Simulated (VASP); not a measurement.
A calculation with VASP 6.6.1 of BaCuSeO (ASE script, structure by space group and Wyckoff sites):

The input run.py:

```python
from ase.calculators.vasp import Vasp
from ase.dft.bandgap import bandgap
from ase.spacegroup import crystal

atoms = crystal(
    ['Ba', 'Se', 'Cu', 'O'],
    basis=[[0.5, 0.0, 0.359774], [0.0, 0.5, 0.130316], [0.0, 0.0, 0.0], [0.0, 0.0, 0.5]],
    spacegroup=129,
    setting=1,
    cellpar=[4.309657, 4.309657, 9.781563, 90.0, 90.0, 90.0],
    primitive_cell=True,
)
calc = Vasp(
    directory='calc',
    xc='pbesol',
    pp='PBE',
    setups='recommended',
    pp_version='54',
    prec='Accurate',
    encut=520,
    ediff=1e-06,
    ismear=0,
    sigma=0.02,
    lreal=False,
    lasph=True,
    nelm=60,
    algo='Normal',
    isif=2,
    lwave=False,
    lcharg=False,
    kpts=[6, 6, 3],
    gamma=True,
    nbands=43,
)
atoms.calc = calc

print('energy (eV):', atoms.get_potential_energy())
print('free energy (eV):', atoms.get_potential_energy(force_consistent=True))
print('forces (eV/A):')
print(atoms.get_forces())
print('stress (eV/A^3, Voigt):', atoms.get_stress())
print('Fermi level (eV):', calc.get_fermi_level())
gap, top, bottom = bandgap(calc)
print('band gap (eV):', gap, 'from (spin, k, band)', top, 'to', bottom)
```

Potentials or basis: VASP PAW PBE potentials, release 54 (Ba_sv, Se, Cu, O).

The run is started by

```bash
$ python run.py
```

The cell comes from a database or a generator and needn't be the stable form of this composition.

Write the same calculation in another form: native input, structure from a POSCAR.

As run:

File INCAR:

```
SYSTEM = BaCuSeO
PREC = Accurate
ENCUT = 520
EDIFF = 1E-6
ISMEAR = 0
SIGMA = 0.02
LREAL = .False.
LASPH = .True.
NELM = 80
ALGO = Normal
ISIF = 2
LWAVE = .False.
LCHARG = .True.
GGA = PS
LELF = .True.
LVHAR = .True.
NBANDS = 43
```

KPOINTS

```
Automatic mesh
0
Gamma
  6 6 3
  0 0 0
```

The input POSCAR:

```
BaCuSeO
1.0
    4.3096570000      0.0000000000      0.0000000000
    0.0000000000      4.3096570000      0.0000000000
    0.0000000000      0.0000000000      9.7815630000
Ba Se Cu O
2 2 2 2
Cartesian
    2.1548285000      0.0000000000      3.5191520468
    0.0000000000      2.1548285000      6.2624109532
    0.0000000000      2.1548285000      1.2746941639
    2.1548285000      0.0000000000      8.5068688361
    0.0000000000      0.0000000000      0.0000000000
    2.1548285000      2.1548285000      0.0000000000
    0.0000000000      0.0000000000      4.8907815000
    2.1548285000      2.1548285000      4.8907815000
```

Potentials or basis: VASP PAW PBE potentials, release 54 (Ba_sv, Se, Cu, O).

Launch:

```bash
$ cat potpaw_PBE.54/Ba_sv/POTCAR potpaw_PBE.54/Se/POTCAR potpaw_PBE.54/Cu/POTCAR potpaw_PBE.54/O/POTCAR > POTCAR
$ mpirun -np 1 vasp_std > vasp.out
```

Both were run:

|  | ASE script, structure by space group and Wyckoff sites | native input, structure from a POSCAR |
| --- | --- | --- |
| Pressure | -3.4 GPa | -3.4 GPa |
| Largest force | 0.402 eV/Å | 0.402 eV/Å |
| Band gap on the k mesh | none (metal or under the smearing width) | none (metal or under the smearing width) |

Keys that steer only the numerical path or the files written may differ.

Caveat: the PAW data sets were made with another functional, which shifts forces and pressure a little; the run has no spin polarisation; semilocal functionals often make such compounds metallic where correlation or magnetic order opens a gap, which also shifts bond lengths.

Cost: of two timed runs behind this (PBEsol single point; inputs of 8 atoms), the shorter needed 4.2 min of wall time and the longer 4.3 min, on one MPI rank of Intel Xeon Platinum 8259CL (Skylake/Cascade Lake). The hosts were shared with other jobs.
